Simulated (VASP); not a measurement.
# CsHSO3 (R3m) in VASP: further runs, part 2 of 2

VASP 6.6.1.

## (3) Single point, PBEsol

INCAR reads:

```
ALGO = Normal
EDIFF = 1E-6
ENCUT = 600
GGA = PS
GGA_COMPAT = F
ISIF = 2
ISMEAR = 0
LASPH = T
LCHARG = T
LELF = T
LREAL = F
LVHAR = T
LWAVE = F
NBANDS = 26
NELM = 120
PREC = Accurate
SIGMA = 0.01
```

KPOINTS reads:

```
k-points
0
Gamma
  3 3 3
```

POSCAR reads:

```
CsHSO3
1.0
    3.2512451300      1.8771072500      2.8582066900
   -3.2512451300      1.8771072500      2.8582066900
    0.0000000000     -3.7542145000      2.8582066900
Cs H S O
1 1 1 3
Direct
    0.9956860001      0.9956860001      0.9956860001
    0.5973729994      0.5973729994      0.5973729994
    0.4392469998      0.4392469998      0.4392469998
    0.5191900004      0.1409150009      0.5191899993
    0.5191900002      0.5191900002      0.1409150002
    0.1409150009      0.5191900004      0.5191899993
```

Potentials or basis: VASP PAW PBE potentials, release 64 (Cs_sv, H, S, O).

Run with:

```console
$ cat potpaw_PBE.64/Cs_sv/POTCAR potpaw_PBE.64/H/POTCAR potpaw_PBE.64/S/POTCAR potpaw_PBE.64/O/POTCAR > POTCAR
$ mpirun -np 1 vasp_std > vasp.out
```

OUTCAR:

```text
EDIFF = 1E-6
   ENCUT = 600
   GGA = PS
   ISIF = 2
   ISMEAR = 0
   LASPH = T
   LREAL = F
   NELM = 120
   PREC = Accurate

 ion  position               nearest neighbor table
   1  0.996  0.996  0.996-
   2  0.597  0.597  0.597-   3 1.36
   3  0.439  0.439  0.439-   2 1.36   4 1.47   6 1.47   5 1.47
   4  0.519  0.141  0.519-   3 1.47
   5  0.519  0.519  0.141-   3 1.47
   6  0.141  0.519  0.519-   3 1.47

  LATTYP: Found a trigonal (rhomboedric) cell.
 ALAT       =     4.7184183797
 COS(alpha) =     0.0504091282

  Lattice vectors:

 A1 = (   3.2512451300,   1.8771072500,   2.8582066900)
 A2 = (  -3.2512451300,   1.8771072500,   2.8582066900)
 A3 = (   0.0000000000,  -3.7542145000,   2.8582066900)

Analysis of symmetry for initial positions (statically):
=====================================================================
 Subroutine PRICEL returns:
 Original cell was already a primitive cell.

 Routine SETGRP: Setting up the symmetry group for a
 trigonal (rhombohedral) supercell.
[... 156 lines left out ...]

 E-fermi :  -0.4064     XC(G=0):  -8.6310

 val. band max:       -0.4563389048   @ k =   0.3333   0.3333   0.3333
 cond. band min:       5.3971705768   @ k =   0.0000   0.0000   0.0000
 fundamental gap:      5.8535094816
 Fermi energy:        -0.4063950171

 k-point     1 :       0.0000    0.0000    0.0000
  band No.  band energies     occupation
      1     -22.3579      2.00000
      2     -19.2828      2.00000
      3     -18.7122      2.00000
      4     -18.7122      2.00000
      5      -9.3309      2.00000
      6      -7.2656      2.00000
[... 163 lines left out ...]
     25       9.4347      0.00000
     26       9.5098      0.00000

------------------------ aborting loop because EDIFF is reached ----------------------------------------

  FORCE on cell =-STRESS in cart. coord.  units (eV):
  Direction    XX          YY          ZZ          XY          YZ          ZX
  --------------------------------------------------------------------------------------
  -------------------------------------------------------------------------------------
  Total       -1.3954987     -1.3954987     -0.0361490      0.0000000      0.0000000      0.0000000
  in kB      -21.3627102    -21.3627102     -0.5533803      0.0000000      0.0000000      0.0000000
  external PRESSURE =     -14.4262669 kB  Pullay stress =       0.0000000 kB

 VOLUME and BASIS-vectors are now :
 -----------------------------------------------------------------------------
  energy-cutoff  :      600.00
  volume of cell :      104.66
      direct lattice vectors                 reciprocal lattice vectors
     3.251245130  1.877107250  2.858206690     0.153787235  0.088789102  0.116623243
    -3.251245130  1.877107250  2.858206690    -0.153787235  0.088789102  0.116623243
     0.000000000 -3.754214500  2.858206690     0.000000000 -0.177578204  0.116623243

 POSITION                                       TOTAL-FORCE (eV/Angst)
 -----------------------------------------------------------------------------------
      0.00000      0.00000      8.53763         0.000000      0.000000     -0.021116
      0.00000      0.00000      5.12225         0.000000      0.000000      0.149855
      0.00000      0.00000      3.76638         0.000000      0.000000     -0.163019
      1.22986     -0.71006      3.37067        -0.147993      0.085444      0.011427
      0.00000      1.42013      3.37067         0.000000     -0.170888      0.011427
     -1.22986     -0.71006      3.37067         0.147993      0.085444      0.011427
 -----------------------------------------------------------------------------------
    total drift:                               -0.000000     -0.000012     -0.001216

  FREE ENERGIE OF THE ION-ELECTRON SYSTEM (eV)
  ---------------------------------------------------
  free  energy   TOTEN  =       -33.0553765924 eV

  energy  without entropy=      -33.0553765924  energy(sigma->0) =      -33.05537659
```

stdout:

```text
POSCAR found type information on POSCAR CsH S O
 POSCAR found :  4 types and       6 ions
 scaLAPACK will be used
 -----------------------------------------------------------------------------
|                                                                             |
|                                                                             |
|     You enforced a specific xc type in the INCAR file but a different       |
|     I HOPE YOU KNOW WHAT YOU ARE DOING!                                     |
|                                                                             |
 -----------------------------------------------------------------------------

 LDA part: xc-table for (Slater+PW92), standard interpolation
 POSCAR, INCAR and KPOINTS ok, starting setup
 FFT: planning ... GRIDC
 FFT: planning ... GRID_SOFT
 FFT: planning ... GRID
 WAVECAR not read
 entering main loop
```

It took 22 s on 1 thread of Intel Xeon 8481C, shared host; peak memory 0.25 GiB.

What came out:

```yaml
Free_energy: -33.0554 eV
Pressure: -1.4 GPa
Largest_force: 0.171 eV/Å
Band_gap_on_the_k_mesh: 5.85 eV (least direct gap 6.02 eV)
```

Forces on the atoms (eV/Å):
```
Cs   0.000  0.000 -0.021
H    0.000  0.000  0.150
S    0.000  0.000 -0.163
O   -0.148  0.085  0.011
O    0.000 -0.171  0.011
O    0.148  0.085  0.011
```

Levels at points of the mesh, in eV from the valence-band top:
| k point | band 14 | band 15 | band 16 | band 17 | band 18 | band 19 | band 20 | band 21 |
| --- | --- | --- | --- | --- | --- | --- | --- | --- |
| (0.00, 0.00, 0.00) | -1.31 | -1.28 | -1.28 | -0.17 | 5.85 | 6.92 | 6.92 | 8.23 |

Caveat: the k points lie up to 0.44 Å⁻¹ apart; the PAW data sets were made with another functional, which shifts forces and pressure a little; spin-orbit coupling is left out, which moves the levels of the heavy elements. A k mesh can miss the band edges.
